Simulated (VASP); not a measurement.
# La2Os2I (P6_3/mmc) in VASP: single point with PBEsol

Aim: the single point of La2Os2I with PBEsol.

Everything below comes from runs of VASP 6.6.1. Logs are shortened: lines on timing, memory, paths and dates and some standing lists are left out, and cuts for length are marked.

### 1 The crystal as given

Symmetry: P6_3/mmc, No. 194, hexagonal system. The conventional cell has a = 4.263 Å, b = 4.263 Å, c = 17.761 Å, α = 90.00°, β = 90.00°, γ = 120.00°. I (site symmetry -6m2) has 6 La at 3.49 Å as nearest neighbours. Around La (site symmetry 3m) lie 6 Os at 3.12 to 3.18 Å and 3 I at 3.49 Å. Os (site symmetry 3m) is surrounded by 3 Os at 2.46 Å.

The cell comes from a database or a generator and needn't be the stable form of this composition.

### 2 Single point, PBEsol

The input, INCAR:

```
  ALGO = Normal
  EDIFF = 1E-6
  ENCUT = 520
  GGA = PS
  ISIF = 2
  ISMEAR = 0
  LASPH = T
  LCHARG = T
  LELF = T
  LREAL = F
  LVHAR = T
  LWAVE = F
  NBANDS = 56
  NELM = 80
  PREC = Accurate
  SIGMA = 0.05
```

The input, KPOINTS:

```
k-points
0
Gamma
  9 9 2
```

The input, POSCAR:

```
La2Os2I
1.0
    4.2633930770      0.0000000000      0.0000000000
   -2.1316965385      3.6922067110      0.0000000000
    0.0000000000      0.0000000000     17.7609634730
I La Os
2 4 4
Direct
    0.6666666667      0.3333333333      0.7500000000
    0.3333333333      0.6666666667      0.2500000000
    0.0000000000      0.0000000000      0.6103993707
    0.0000000000      0.0000000000      0.3896006293
    0.0000000000      0.0000000000      0.1103993707
    0.0000000000      0.0000000000      0.8896006293
    0.6666666667      0.3333333333     -0.0025719187
    0.3333333333      0.6666666667      1.0025719187
    0.3333333333      0.6666666667      0.4974280813
    0.6666666667      0.3333333333      0.5025719187
```

Potentials or basis: VASP PAW PBE potentials, release 64 (I, La, Os).

Run with:

```sh
$ cat potpaw_PBE.64/I/POTCAR potpaw_PBE.64/La/POTCAR potpaw_PBE.64/Os/POTCAR > POTCAR
$ mpirun -np 1 vasp_std > vasp.out
```

OUTCAR:

```text
EDIFF = 1E-6
   ENCUT = 520
   GGA = PS
   ISIF = 2
   ISMEAR = 0
   LASPH = T
   LREAL = F
   NELM = 80
   PREC = Accurate

 ion  position               nearest neighbor table
   1  0.667  0.333  0.750-   3 3.49   6 3.49   3 3.49   6 3.49   3 3.49   6 3.49
   2  0.333  0.667  0.250-   4 3.49   5 3.49   4 3.49   5 3.49   4 3.49   5 3.49
   3  0.000  0.000  0.610-  10 3.12  10 3.12  10 3.12   9 3.18   9 3.18   9 3.18   1 3.49   1 3.49
                             1 3.49
   4  0.000  0.000  0.390-   9 3.12   9 3.12   9 3.12  10 3.18  10 3.18  10 3.18   2 3.49   2 3.49
                             2 3.49
   5  0.000  0.000  0.110-   8 3.12   8 3.12   8 3.12   7 3.18   7 3.18   7 3.18   2 3.49   2 3.49
                             2 3.49
   6  0.000  0.000  0.890-   7 3.12   7 3.12   7 3.12   8 3.18   8 3.18   8 3.18   1 3.49   1 3.49
                             1 3.49
   7  0.667  0.333  0.997-   8 2.46   8 2.46   8 2.46   6 3.12   6 3.12   6 3.12   5 3.18   5 3.18
                             5 3.18
   8  0.333  0.667  0.003-   7 2.46   7 2.46   7 2.46   5 3.12   5 3.12   5 3.12   6 3.18   6 3.18
                             6 3.18
   9  0.333  0.667  0.497-  10 2.46  10 2.46  10 2.46   4 3.12   4 3.12   4 3.12   3 3.18   3 3.18
                             3 3.18
  10  0.667  0.333  0.503-   9 2.46   9 2.46   9 2.46   3 3.12   3 3.12   3 3.12   4 3.18   4 3.18
                             4 3.18

  LATTYP: Found a hexagonal cell.
 ALAT       =     4.2633930770
 C/A-ratio  =     4.1659221076

  Lattice vectors:

 A1 = (   4.2633930770,   0.0000000000,   0.0000000000)
 A2 = (  -2.1316965385,   3.6922067110,   0.0000000000)
 A3 = (   0.0000000000,   0.0000000000,  17.7609634730)

Analysis of symmetry for initial positions (statically):
=====================================================================
 Subroutine PRICEL returns:
 Original cell was already a primitive cell.

 Routine SETGRP: Setting up the symmetry group for a
 hexagonal supercell.

 Subroutine GETGRP returns: Found 24 space group operations
 (whereof 12 operations were pure point group operations)
 out of a pool of 24 trial point group operations.

The static configuration has the point symmetry D_3d.
 The point group associated with its full space group is D_6h.

Analysis of symmetry for dynamics (positions and initial velocities):
=====================================================================
 Subroutine PRICEL returns:
 Original cell was already a primitive cell.

 Routine SETGRP: Setting up the symmetry group for a
 hexagonal supercell.

 Subroutine GETGRP returns: Found 24 space group operations
 (whereof 12 operations were pure point group operations)
 out of a pool of 24 trial point group operations.

The dynamic configuration has the point symmetry D_3d.
 The point group associated with its full space group is D_6h.

 Subroutine INISYM returns: Found 24 space group operations
 (whereof 12 operations are pure point group operations),
 and found     1 'primitive' translations

----------------------------------------------------------------------------------------

                                     Primitive cell

  volume of cell :     279.5812

  direct lattice vectors                    reciprocal lattice vectors
     4.263393077  0.000000000  0.000000000     0.234554962  0.135420370  0.000000000
    -2.131696538  3.692206711  0.000000000     0.000000000  0.270840741  0.000000000
     0.000000000  0.000000000 17.760963473     0.000000000  0.000000000  0.056303252

  length of vectors
     4.263393077  4.263393077 17.760963473     0.270840741  0.270840741  0.056303252

  position of ions in fractional coordinates (direct lattice)
     0.666666667  0.333333333  0.750000000
     0.333333333  0.666666667  0.250000000
     0.000000000  0.000000000  0.610399371
     0.000000000  0.000000000  0.389600629
     0.000000000  0.000000000  0.110399371
     0.000000000  0.000000000  0.889600629
     0.666666667  0.333333333  0.997428081
     0.333333333  0.666666667  0.002571919
     0.333333333  0.666666667  0.497428081
     0.666666667  0.333333333  0.502571919

  ion indices of the primitive-cell ions
   primitive index   ion index
                 1           1
                 2           2
                 3           3
                 4           4
                 5           5
                 6           6
                 7           7
                 8           8
                 9           9
                10          10

----------------------------------------------------------------------------------------

 KPOINTS: k-points

Automatic generation of k-mesh.
 Grid dimensions read from file:
 generate k-points for:    9    9    2

 Generating k-lattice:

  Cartesian coordinates                     Fractional coordinates (reciprocal lattice)
     0.026061662  0.015046708  0.000000000     0.111111111  0.000000000  0.000000000
     0.000000000  0.030093416  0.000000000     0.000000000  0.111111111  0.000000000
     0.000000000  0.000000000  0.028151626     0.000000000  0.000000000  0.500000000

  Length of vectors
     0.030093416  0.030093416  0.028151626

  Shift w.r.t. Gamma in fractional coordinates (k-lattice)
     0.000000000  0.000000000  0.000000000

 Subroutine IBZKPT returns following result:
 ===========================================

 Found     24 irreducible k-points:

 Following reciprocal coordinates:
            Coordinates               Weight
  0.000000  0.000000  0.000000      1.000000
  0.111111 -0.000000  0.000000      6.000000
  0.222222  0.000000  0.000000      6.000000
  0.333333  0.000000  0.000000      6.000000
  0.444444  0.000000  0.000000      6.000000
  0.111111  0.111111  0.000000      6.000000
[... 16 lines left out ...]
  0.333333  0.222222  0.500000     12.000000
  0.333333  0.333333  0.500000      2.000000
   k-points           NKPTS =     24   k-points in BZ     NKDIM =     24   number of bands    NBANDS=     56
   number of dos      NEDOS =    301   number of ions     NIONS =     10
   total plane-waves  NPLWV = 143360
   dimension x,y,z NGX =    32 NGY =   32 NGZ =  140
   dimension x,y,z NGXF=    64 NGYF=   64 NGZF=  280
   ions per type =               2   4   4
   NGX,Y,Z   is equivalent  to a cutoff of  12.48, 12.48, 13.10 a.u.
   NGXF,Y,Z  is equivalent  to a cutoff of  24.96, 24.96, 26.21 a.u.
 SYSTEM =  unknown system
   PREC   = accura    normal or accurate (medium, high low for compatibility)
   ISTART =      0    job   : 0-new  1-cont  2-samecut
   ICHARG =      2    charge: 1-file 2-atom 10-const
   ISPIN  =      1    spin polarized calculation?
   LNONCOLLINEAR =      F non collinear calculations
   LSORBIT =      F    spin-orbit coupling
   LASPH  =      T    aspherical Exc in radial PAW
   ENCUT  =  520.0 eV  38.22 Ry    6.18 a.u.   7.93  7.93 33.02*2*pi/ulx,y,z
   NELM   =     80;   NELMIN=  2; NELMDL= -5     # of ELM steps
   EDIFF  = 0.1E-05   stopping-criterion for ELM
   LREAL  =      F    real-space projection
   EDIFFG = 0.1E-04   stopping-criterion for IOM
   NSW    =      0    number of steps for IOM
   IBRION =     -1    ionic relax: 0-MD 1-quasi-New 2-CG
   NFREE  =      0    steps in history (QN), initial steepest desc. (CG)
   ISIF   =      2    stress and relaxation
   ISYM   =      2    0-nonsym 1-usesym 2-fastsym
   POTIM  = 0.5000    time-step for ionic-motion
   TEBEG  =    0.0;   TEEND  =   0.0 temperature during run
   PSTRESS=    0.0 pullay stress
   NELECT =      90.0000    total number of electrons
   NUPDOWN=      -1.0000    fix difference up-down
   EMIN   =  10.00;   EMAX   =-10.00  energy-range for DOS
   EFERMI =   0.00;   METHOD = LEGACY
   ISMEAR =     0;   SIGMA  =   0.05  broadening in eV -4-tet -1-fermi 0-gaus
   EFERMI_NEDOS =   21; number of points for ismear=-14 and -15
   IALGO  =     38    algorithm
   IMIX   =      4    mixing-type and parameters
     AMIX     =   0.40;   BMIX     =  1.00
     AMIX_MAG =   1.60;   BMIX_MAG =  1.00
  volume/ion in A,a.u.               =      27.96       188.67
  Fermi-wavevector in a.u.,A,eV,Ry     =   1.121983  2.120241 17.127645  1.258846
  Thomas-Fermi vector in A             =   2.258640
   LORBIT       =      0    0 simple, 1 ext, 2 COOP (PROOUT), +10 PAW based schemes
   GGA     = PS    functional components
   LHFCALC =     F    Hartree Fock is set to
   AEXX    =    0.0000 exact exchange contribution
   IVDW    =     0    specifies the selected vdW correction
   LEPSILON=     F    determine dielectric tensor
   LRPA    =     F    only Hartree local field effects (RPA)
 non-spin polarized calculation
 Gauss-broadening in eV      SIGMA  =   0.05
  energy-cutoff  :      520.00
  volume of cell :      279.58
 maximum number of plane-waves:      7590
 NGX is ok and might be reduce to    32
   NGX = 15   NGY = 15   NGZ = 67

 number of electron      90.0000006 magnetization

 Free energy of the ion-electron system (eV)
  ---------------------------------------------------
  ext. energy  EPLUGINS =         0.00000000
  ---------------------------------------------------
  free energy    TOTEN  =       -79.35579609 eV

  energy without entropy =      -79.34376306  energy(sigma->0) =      -79.34977957

 E-fermi :   7.6126     XC(G=0): -10.3112

 val. band max:        7.5806721658   @ k =   0.3333   0.0000   0.0000
 cond. band min:       7.6228458252   @ k =   0.3333   0.1111   0.0000
 fundamental gap:      0.0421736594
 Fermi energy:         7.6126377247

 k-point     1 :       0.0000    0.0000    0.0000
  band No.  band energies     occupation
      1     -25.1015      2.00000
      2     -25.0999      2.00000
      3     -25.0760      2.00000
      4     -25.0744      2.00000
      5      -9.3219      2.00000
      6      -9.1414      2.00000
[... 1405 lines left out ...]
     55       9.4162      0.00000
     56       9.4350      0.00000

------------------------ aborting loop because EDIFF is reached ----------------------------------------

  FORCE on cell =-STRESS in cart. coord.  units (eV):
  Direction    XX          YY          ZZ          XY          YZ          ZX
  --------------------------------------------------------------------------------------
  -------------------------------------------------------------------------------------
  Total       -0.2717446     -0.2717446     -0.1056359     -0.0000000     -0.0000000      0.0000000
  in kB       -1.5572686     -1.5572686     -0.6053608     -0.0000000     -0.0000000      0.0000000
  external PRESSURE =      -1.2399660 kB  Pullay stress =       0.0000000 kB

 VOLUME and BASIS-vectors are now :
 -----------------------------------------------------------------------------
  energy-cutoff  :      520.00
  volume of cell :      279.58
      direct lattice vectors                 reciprocal lattice vectors
     4.263393077  0.000000000  0.000000000     0.234554962  0.135420370  0.000000000
    -2.131696538  3.692206711  0.000000000     0.000000000  0.270840741  0.000000000
     0.000000000  0.000000000 17.760963473     0.000000000  0.000000000  0.056303252

 POSITION                                       TOTAL-FORCE (eV/Angst)
 -----------------------------------------------------------------------------------
      2.13170      1.23074     13.32072        -0.000000     -0.000000      0.000000
     -0.00000      2.46147      4.44024         0.000000      0.000000      0.000000
      0.00000      0.00000     10.84128        -0.000000      0.000000     -0.007470
      0.00000      0.00000      6.91968        -0.000000     -0.000000      0.007470
      0.00000      0.00000      1.96080        -0.000000     -0.000000     -0.007470
      0.00000      0.00000     15.80016         0.000000      0.000000      0.007470
      2.13170      1.23074     17.71528         0.000000     -0.000000     -0.001601
     -0.00000      2.46147      0.04568        -0.000000      0.000000      0.001601
     -0.00000      2.46147      8.83480        -0.000000      0.000000     -0.001601
      2.13170      1.23074      8.92616         0.000000     -0.000000      0.001601
 -----------------------------------------------------------------------------------
    total drift:                               -0.000000      0.000000     -0.000000

  FREE ENERGIE OF THE ION-ELECTRON SYSTEM (eV)
  ---------------------------------------------------
  free  energy   TOTEN  =       -79.3557960869 eV

  energy  without entropy=      -79.3437630606  energy(sigma->0) =      -79.34977957
```

Run time: 9.5 min. Hardware: 1 thread of Intel Xeon Platinum 8488C (Sapphire Rapids), shared host; peak memory 0.59 GiB.

Results:

```
Free energy            : -79.3558 eV
Pressure               : -0.1 GPa
Largest force          : 0.007 eV/Å
Band gap on the k mesh : none (metal or under the smearing width)
```

Forces in eV/Å, atoms in the order of the input:
```
I    0.000  0.000  0.000
I    0.000  0.000  0.000
La   0.000  0.000 -0.007
La   0.000  0.000  0.007
La   0.000  0.000 -0.007
La   0.000  0.000  0.007
Os   0.000  0.000 -0.002
Os   0.000  0.000  0.002
Os   0.000  0.000 -0.002
Os   0.000  0.000  0.002
```

Stress tensor (GPa, compression positive):
```
-0.16  0.00  0.00
 0.00 -0.16  0.00
 0.00  0.00 -0.06
```

Caveat: the PAW data sets were made with another functional, which shifts forces and pressure a little.
